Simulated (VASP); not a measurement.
# Gap, carriers and strain in NiO2, part 4 of 8

Wanted: where the band edges of NiO2 lie, how heavy the carriers are and how strain moves the gap. The start is a computed cell from the Materials Project.

VASP 6.6.1, plane waves and PAW; the level of theory is named at each step.

Still holding for the runs below: This run has no spin polarisation, although Ni can carry a moment.

So far, least gap on mesh and path (eV): step 3 (bands on a dense mesh, LDA) 1.14; step 5 (bands with spin-orbit coupling, LDA, spin-orbit coupling) 1.14.

### Step 7. Dielectric tensor, Born charges and zone-centre modes

This step: LDA, no spin polarisation; plane waves and PAW (Ni, O) (VASP 6.6.1).

Perturbation theory gives the screening, the Born charges and the zone-centre modes; it wants a tight threshold.

INCAR reads:

```
SYSTEM = NiO2
PREC = Accurate
ENCUT = 520
EDIFF = 1E-08
NELM = 100
ISMEAR = 0
SIGMA = 0.02
LREAL = .FALSE.
ALGO = Normal
GGA = CA
NBANDS = 17
LASPH = .TRUE.
LORBIT = 11
LWAVE = .FALSE.
LCHARG = .FALSE.
KPAR = 4
IBRION = 8
LEPSILON = .TRUE.
```

POSCAR reads:

```
NiO2
1.0
    1.4021288560      0.8095194720      6.9742950000
   -1.4021288560      0.8095194720      6.9742950000
    0.0000000000     -1.6190389440      6.9742950000
Ni O
1 2
Direct
    0.0000000000      0.0000000000      0.0000000000
    0.6235508795      0.6235508795      0.6235508795
    0.3764491205      0.3764491205      0.3764491205
```

KPOINTS reads:

```
Automatic mesh
0
Gamma
16 16 16
0 0 0
```

The projector-augmented-wave data sets are Ni and O (LDA family, release 64).

Launch:

```
> mpirun -np 4 vasp_std
```

Log:

```text
[... set-up lines as in an earlier step ...]
 entering main loop
       N       E                     dE             d eps       ncg     rms          rms(c)
DAV:   1     0.171513648568E+03    0.17151E+03   -0.11084E+04 14186   0.137E+03
DAV:   2    -0.103975806829E+02   -0.18191E+03   -0.16958E+03 16373   0.314E+02
DAV:   3    -0.276355647470E+02   -0.17238E+02   -0.17073E+02 16476   0.114E+02
DAV:   4    -0.279120471483E+02   -0.27648E+00   -0.27621E+00 18313   0.156E+01
[...]
DAV:  17    -0.200723864835E+02    0.23483E-06   -0.13433E-06 14833   0.307E-02    0.857E-04
DAV:  18    -0.200723865026E+02   -0.19060E-07   -0.10124E-07 17054   0.302E-03    0.671E-04
DAV:  19    -0.200723865022E+02    0.35607E-09   -0.95809E-09 13015   0.248E-03
   1 F= -.20072387E+02 E0= -.20072387E+02  d E =-.597225E-35
 Linear response reoptimize wavefunctions to high precision
DAV:   1    -0.200723865026E+02   -0.36607E-09   -0.14617E-09 13468   0.408E-04
DAV:   2    -0.200723865026E+02   -0.13642E-11   -0.24400E-10  8742   0.193E-04
 Linear response G [H, r] |phi>, progress :
  Direction:   1
       N       E                     dE             d eps       ncg     rms
RMM:   1    -0.734445902687E+02   -0.73445E+02    0.88256E+01 30991   0.132E+02
RMM:   2    -0.678402838129E+02    0.56043E+01   -0.62871E+00 20417   0.461E+01
RMM:   3    -0.688807941352E+02   -0.10405E+01   -0.18371E+00 24476   0.112E+01
RMM:   4    -0.689136836102E+02   -0.32889E-01   -0.10142E-01 25547   0.215E+00
[...]
RMM:  14    -0.689167036722E+02    0.47011E-09   -0.33858E-05 14372   0.135E-03
RMM:  15    -0.689167036730E+02   -0.80367E-09   -0.27742E-05 13529   0.134E-03
RMM:  16    -0.689167036686E+02    0.43987E-08   -0.24349E-05 13197   0.133E-03
 Linear response G [H, r] |phi>, progress :
  Direction:   2
       N       E                     dE             d eps       ncg     rms
RMM:   1    -0.736131453443E+02   -0.73613E+02    0.97817E+01 31001   0.131E+02
RMM:   2    -0.671920268062E+02    0.64211E+01   -0.59560E+00 20399   0.471E+01
RMM:   3    -0.683271692279E+02   -0.11351E+01   -0.18904E+00 24778   0.117E+01
RMM:   4    -0.683576074772E+02   -0.30438E-01   -0.94714E-02 25666   0.222E+00
[...]
RMM:  14    -0.683604892950E+02   -0.10084E-07   -0.27397E-05 14681   0.160E-03
RMM:  15    -0.683604893168E+02   -0.21732E-07   -0.31612E-05 13899   0.159E-03
RMM:  16    -0.683604893159E+02    0.83368E-09   -0.23432E-05 13377   0.158E-03
 Linear response G [H, r] |phi>, progress :
  Direction:   3
       N       E                     dE             d eps       ncg     rms
RMM:   1    -0.682164728129E+02   -0.68216E+02    0.12367E+02 27611   0.123E+02
RMM:   2    -0.687706401985E+02   -0.55417E+00   -0.64794E+00 21095   0.370E+01
RMM:   3    -0.693455430304E+02   -0.57490E+00   -0.10903E+00 24338   0.832E+00
[...]
Direction:   2
       N       E                     dE             d eps       ncg     rms          rms(c)
RMM:   1    -0.124605654788E+01   -0.12461E+01   -0.68487E+00 26121   0.130E+01
RMM:   2    -0.129437151304E+01   -0.48315E-01    0.89792E-01 20873   0.618E+00
RMM:   3    -0.140994639788E+01   -0.11557E+00    0.14506E-01 22219   0.234E+00
RMM:   4    -0.143087515336E+01   -0.20929E-01    0.35090E-03 24500   0.720E-01
RMM:   5    -0.143229643875E+01   -0.14213E-02   -0.12335E-03 25412   0.215E-01
RMM:   6    -0.143231923111E+01   -0.22792E-04   -0.34231E-05 25470   0.310E-02
RMM:   7    -0.143232040146E+01   -0.11704E-05   -0.23804E-06 25397   0.822E-03
RMM:   8    -0.143232047663E+01   -0.75167E-07   -0.21205E-07 24697   0.244E-03
RMM:   9    -0.143232048279E+01   -0.61546E-08   -0.24068E-08 23126   0.813E-04
 change of polarisation eV/A/(eV/A) component  2 :    -0.058     2.865    -0.038
 dielectric tensor                  component  2 :    -0.222    11.914    -0.143
 Linear response to external field (no local field effect), progress :
  Direction:   3
       N       E                     dE             d eps       ncg     rms          rms(c)
RMM:   1    -0.374687153509E+00   -0.37469E+00   -0.13983E+00 27173   0.113E+01
RMM:   2    -0.441740086612E+00   -0.67053E-01    0.17345E-01 20997   0.413E+00
RMM:   3    -0.468321898713E+00   -0.26582E-01    0.43642E-02 22217   0.165E+00
RMM:   4    -0.475070546383E+00   -0.67486E-02   -0.25858E-03 24303   0.510E-01
RMM:   5    -0.475307271342E+00   -0.23672E-03   -0.28017E-04 25128   0.143E-01
RMM:   6    -0.475319078893E+00   -0.11808E-04   -0.13501E-05 25497   0.226E-02
RMM:   7    -0.475319662121E+00   -0.58323E-06   -0.10994E-06 25192   0.555E-03
RMM:   8    -0.475319685076E+00   -0.22955E-07   -0.85008E-08 23811   0.159E-03
RMM:   9    -0.475319687705E+00   -0.26291E-08   -0.11316E-08 21724   0.543E-04
 change of polarisation eV/A/(eV/A) component  3 :     0.109    -0.038     0.951
 dielectric tensor                  component  3 :     0.417    -0.143     4.622
 Linear response to external field, progress :
  Direction:   1
       N       E                     dE             d eps       ncg     rms          rms(c)
RMM:   1    -0.123651139031E+01   -0.12365E+01   -0.67676E+00 67869   0.131E+01
RMM:   2    -0.129040292178E+01   -0.53892E-01    0.89964E-01 55069   0.624E+00    0.376E+00
RMM:   3    -0.131391793915E+01   -0.23515E-01    0.11152E-01 58483   0.311E+00    0.189E+00
RMM:   4    -0.137969601328E+01   -0.65778E-01   -0.29749E-02 62973   0.179E+00    0.992E-02
[...]
RMM:  11    -0.138372634275E+01   -0.32010E-05   -0.26963E-07 66500   0.514E-04    0.599E-05
RMM:  12    -0.138372515216E+01    0.11906E-05    0.15467E-07 64755   0.226E-04    0.270E-05
RMM:  13    -0.138372547689E+01   -0.32472E-06   -0.24507E-08 49285   0.131E-04    0.541E-06
 change of polarisation eV/A/(eV/A) component  1 :     2.536    -0.020     0.013
 dielectric tensor                  component  1 :    10.661    -0.078     0.049
 Linear response to external field, progress :
  Direction:   2
       N       E                     dE             d eps       ncg     rms          rms(c)
RMM:   1    -0.123402776623E+01   -0.12340E+01   -0.67428E+00 68301   0.131E+01
RMM:   2    -0.129050983690E+01   -0.56482E-01    0.89914E-01 55436   0.624E+00    0.376E+00
RMM:   3    -0.131426671836E+01   -0.23757E-01    0.10866E-01 58932   0.309E+00    0.189E+00
RMM:   4    -0.137977981341E+01   -0.65513E-01   -0.29976E-02 63715   0.179E+00    0.101E-01
```

Wall time 41 min (4 MPI ranks of AMD EPYC 9R45, shared host).

The run was cut off at its time limit.

More ranks or a longer limit would be the way on.

### Step 8. Bands on the mesh of the strain series

The unstrained gap is taken on the mesh of the strained cells, so that mesh errors cancel.

INCAR reads:

```
SYSTEM = NiO2
PREC = Accurate
ENCUT = 520
EDIFF = 1E-06
NELM = 100
ISMEAR = 0
SIGMA = 0.02
LREAL = .FALSE.
ALGO = Normal
GGA = CA
NBANDS = 24
LASPH = .TRUE.
LORBIT = 11
LWAVE = .FALSE.
LCHARG = .FALSE.
KPAR = 4
ISIF = 2
```

POSCAR is that of step 7.

KPOINTS reads:

```
Automatic mesh
0
Gamma
12 12 12
0 0 0
```

KPOINTS_OPT reads:

```
Line mode
16
Line-mode
Reciprocal
  0.00000000   0.00000000   0.00000000 GAMMA
  0.50000000   0.00000000   0.00000000 L

  0.50000000   0.00000000   0.00000000 L
  0.50000000   0.17564845  -0.17564845 B1

  0.82435155   0.50000000   0.17564845 B
  0.50000000   0.50000000   0.50000000 Z

  0.50000000   0.50000000   0.50000000 Z
  0.00000000   0.00000000   0.00000000 GAMMA

  0.00000000   0.00000000   0.00000000 GAMMA
  0.33782423   0.00000000  -0.33782423 X

  0.66217577   0.33782423   0.00000000 Q
  0.50000000   0.50000000   0.00000000 F

  0.50000000   0.50000000   0.00000000 F
  0.66217577   0.66217577   0.17564845 P1

  0.66217577   0.66217577   0.17564845 P1
  0.50000000   0.50000000   0.50000000 Z

  0.50000000   0.00000000   0.00000000 L
  0.82435155   0.33782423   0.33782423 P
```

Launch:

```
> mpirun -np 4 vasp_std
```

Log:

```text
[... set-up lines as in an earlier step ...]
 entering main loop
       N       E                     dE             d eps       ncg     rms          rms(c)
DAV:   1     0.163456725902E+03    0.16346E+03   -0.10291E+04  9088   0.966E+02
DAV:   2    -0.123769458566E+02   -0.17583E+03   -0.15914E+03  9864   0.259E+02
DAV:   3    -0.276946280844E+02   -0.15318E+02   -0.15132E+02 11376   0.824E+01
DAV:   4    -0.279130736804E+02   -0.21845E+00   -0.21838E+00  9744   0.103E+01
DAV:   5    -0.279175539668E+02   -0.44803E-02   -0.44802E-02 11528   0.143E+00    0.283E+01
DAV:   6    -0.340527298058E+02   -0.61352E+01   -0.34963E+01 11488   0.131E+02    0.484E+01
DAV:   7    -0.206204383266E+02    0.13432E+02   -0.14691E+01 11272   0.768E+01    0.886E+00
DAV:   8    -0.201337683383E+02    0.48667E+00   -0.31083E+00 12352   0.332E+01    0.456E+00
DAV:   9    -0.201763245700E+02   -0.42556E-01   -0.80822E-01 12424   0.200E+01    0.294E+00
DAV:  10    -0.200788196505E+02    0.97505E-01   -0.15828E-01 11056   0.856E+00    0.669E-01
DAV:  11    -0.200721584275E+02    0.66612E-02   -0.23588E-02 13000   0.232E+00    0.125E-01
DAV:  12    -0.200724293989E+02   -0.27097E-03   -0.33456E-03 12512   0.445E-01    0.976E-02
DAV:  13    -0.200724626933E+02   -0.33294E-04   -0.47468E-04 10224   0.533E-01    0.774E-02
DAV:  14    -0.200723962271E+02    0.66466E-04   -0.13094E-04 11192   0.280E-01    0.574E-03
DAV:  15    -0.200723970711E+02   -0.84395E-06   -0.14567E-05 10312   0.265E-02    0.235E-03
DAV:  16    -0.200723977192E+02   -0.64812E-06   -0.65902E-07  9304   0.178E-02
   1 F= -.20072398E+02 E0= -.20072398E+02  d E =-.368079E-24
 Start KPOINTS_OPT (optional k-point list driver)
k-point batch [1-144\144]
       N       E                     dE             ncg
DAV:   1     0.592596709998E+04   -0.91736E+05     6936
DAV:   2    -0.185626886463E+05   -0.24489E+05     7632
DAV:   3    -0.207206237925E+05   -0.21579E+04     8624
DAV:   4    -0.207546867826E+05   -0.34063E+02     7496
DAV:   5    -0.207555052929E+05   -0.81851E+00     8856
DAV:   6    -0.207555530301E+05   -0.47737E-01     9872
DAV:   7    -0.207555531998E+05   -0.16968E-03     8960
DAV:   8    -0.207555532017E+05   -0.18676E-05     5400
DAV:   9    -0.207555532019E+05   -0.25995E-06     5312
```

The job ended after 3.2 min (4 MPI ranks; peak memory 2 GiB; 13 min of CPU time).

Parts of OUTCAR (step 8):

```text
   k-points           NKPTS =    189   k-points in BZ     NKDIM =    189   number of bands    NBANDS=     24

   NELECT =      22.0000    total number of electrons

 E-fermi :  -1.0979

 k-point     2 :       0.0833    0.0000    0.0000
  band No.  band energies     occupation
    ...
      7      -3.5575      2.00000
      8      -2.4854      2.00000
      9      -2.3628      2.00000
     10      -2.1849      2.00000
     11      -1.2513      2.00000
     12       0.8888      0.00000
     13       1.0681      0.00000
     14       5.9297      0.00000
     15       9.1101      0.00000
     16       9.7479      0.00000
    ...

  Total       -1.2089953     -1.2089953     -0.0155485      0.0000000      0.0000000      0.0000000
  in kB      -40.7819895    -40.7819894     -0.5244838      0.0000000      0.0000000      0.0000000
  external PRESSURE =     -27.3628209 kB  Pullay stress =       0.0000000 kB

 POSITION                                       TOTAL-FORCE (eV/Angst)
 -----------------------------------------------------------------------------------
      0.00000      0.00000      0.00000         0.000000      0.000000     -0.000000
      0.00000      0.00000     13.04648        -0.000000      0.000000     -0.001482
      0.00000      0.00000      7.87640        -0.000000      0.000000      0.001482
 -----------------------------------------------------------------------------------
    total drift:                               -0.000000     -0.000000     -0.000000

  FREE ENERGIE OF THE ION-ELECTRON SYSTEM (eV)
  ---------------------------------------------------
  free  energy   TOTEN  =       -20.0723977192 eV

  energy  without entropy=      -20.0723977192  energy(sigma->0) =      -20.07239772

[... 10 parts as in an earlier step ...]

[... 6 further parts left out ...]
```

This step gave:

- electronic steps: 16
- bands: 24
- free energy (TOTEN): -20.07 eV
- Fermi energy: -1.098 eV
- pressure: -2.736 GPa
- least direct gap on mesh and path: 1.435 eV
- least direct gap at k: 0.5757, 0.5757, 0.3486

Electronic bands along the path, in eV, zero at the valence-band top; v1 is the highest filled band, c1 the lowest empty one:

| point | v4 | v3 | v2 | v1 | c1 | c2 | c3 |
| --- | --- | --- | --- | --- | --- | --- | --- |
| Γ | -1.36 | -1.10 | -1.10 | -0.06 | 2.36 | 2.36 | 6.93 |
| 0.53 of the way | -1.46 | -0.87 | -0.66 | -0.36 | 1.15 | 2.12 | 8.87 |
| L | -1.77 | -1.70 | -1.63 | -0.99 | 1.61 | 2.25 | 12.08 |
| 0.47 of the way | -2.26 | -1.69 | -1.17 | -0.64 | 1.58 | 1.83 | 12.90 |
| B1 | -2.75 | -1.80 | -0.75 | -0.67 | 1.53 | 1.53 | 13.76 |
| jump to B | -2.75 | -1.80 | -0.75 | -0.67 | 1.53 | 1.53 | 13.76 |
| 0.47 of the way | -1.44 | -1.17 | -0.53 | -0.29 | 1.32 | 1.74 | 9.49 |
| Z | -1.41 | -1.10 | -1.10 | -0.04 | 2.36 | 2.36 | 7.64 |
| 0.47 of the way | -1.39 | -1.10 | -1.10 | -0.05 | 2.36 | 2.36 | 7.22 |
| Γ | -1.36 | -1.10 | -1.10 | -0.06 | 2.36 | 2.36 | 6.93 |
| 0.47 of the way | -1.42 | -1.03 | -0.41 | -0.32 | 1.31 | 1.79 | 9.00 |
| X | -2.76 | -1.81 | -0.73 | -0.69 | 1.53 | 1.53 | 13.86 |
| jump to Q | -2.76 | -1.81 | -0.73 | -0.69 | 1.53 | 1.53 | 13.86 |
| 0.53 of the way | -2.22 | -1.68 | -1.21 | -0.67 | 1.58 | 1.88 | 12.69 |
| F | -1.77 | -1.70 | -1.63 | -0.99 | 1.60 | 2.25 | 12.21 |
| 0.47 of the way | -1.77 | -1.71 | -1.62 | -0.99 | 1.60 | 2.25 | 12.14 |
| P1 | -1.76 | -1.73 | -1.60 | -0.98 | 1.60 | 2.25 | 11.98 |
| 0.53 of the way | -1.42 | -0.79 | -0.62 | -0.22 | 1.22 | 2.12 | 8.71 |
| Z | -1.41 | -1.10 | -1.10 | -0.04 | 2.36 | 2.36 | 7.64 |
| jump to L | -1.77 | -1.70 | -1.63 | -0.99 | 1.61 | 2.25 | 12.08 |
| 0.53 of the way | -1.76 | -1.71 | -1.62 | -0.99 | 1.61 | 2.25 | 12.00 |
| P | -1.76 | -1.73 | -1.60 | -0.98 | 1.60 | 2.25 | 11.98 |

Of the projections kept (Ni, O), the largest for each band there; the rest of the weight can lie on other orbitals:

```
point       v4       v3       v2       v1       c1       c2       c3
    Γ   O 1.00   O 0.92   O 0.92  Ni 0.75  Ni 0.52  Ni 0.52   O 0.65
    L  Ni 1.00   O 0.93  Ni 0.97  Ni 0.84  Ni 0.52  Ni 0.50  Ni 0.64
   B1   O 0.81  Ni 0.99  Ni 0.74  Ni 0.74  Ni 0.55  Ni 0.54   O 0.69
    B   O 0.81  Ni 0.99  Ni 0.74  Ni 0.74  Ni 0.55  Ni 0.54   O 0.69
    Z   O 1.00   O 0.92   O 0.92  Ni 0.74  Ni 0.52  Ni 0.52   O 0.94
    Γ   O 1.00   O 0.92   O 0.92  Ni 0.75  Ni 0.52  Ni 0.52   O 0.65
```

The path shows an indirect gap of 1.14 eV (valence top between B and Z, conduction bottom between P1 and Z). The least direct gap is 1.44 eV.

[end of part 4 of 8]

[Lines on the potential files, build, host, timing and source positions are cut from VASP's logs without a mark.]

[Logs are printed without paths, hosts, clocks, repeated set-up lines and the standing remarks that a program may print on its own settings, such as how far it seeks lower states.]

[Hosts, paths, dates, database ids (printed as entryN), source tags and the programs' standing remarks are cut or masked in the printed files.]

[In band tables of VASP the shares of atoms and orbitals are scaled to a sum of 1 inside the atoms' spheres.]
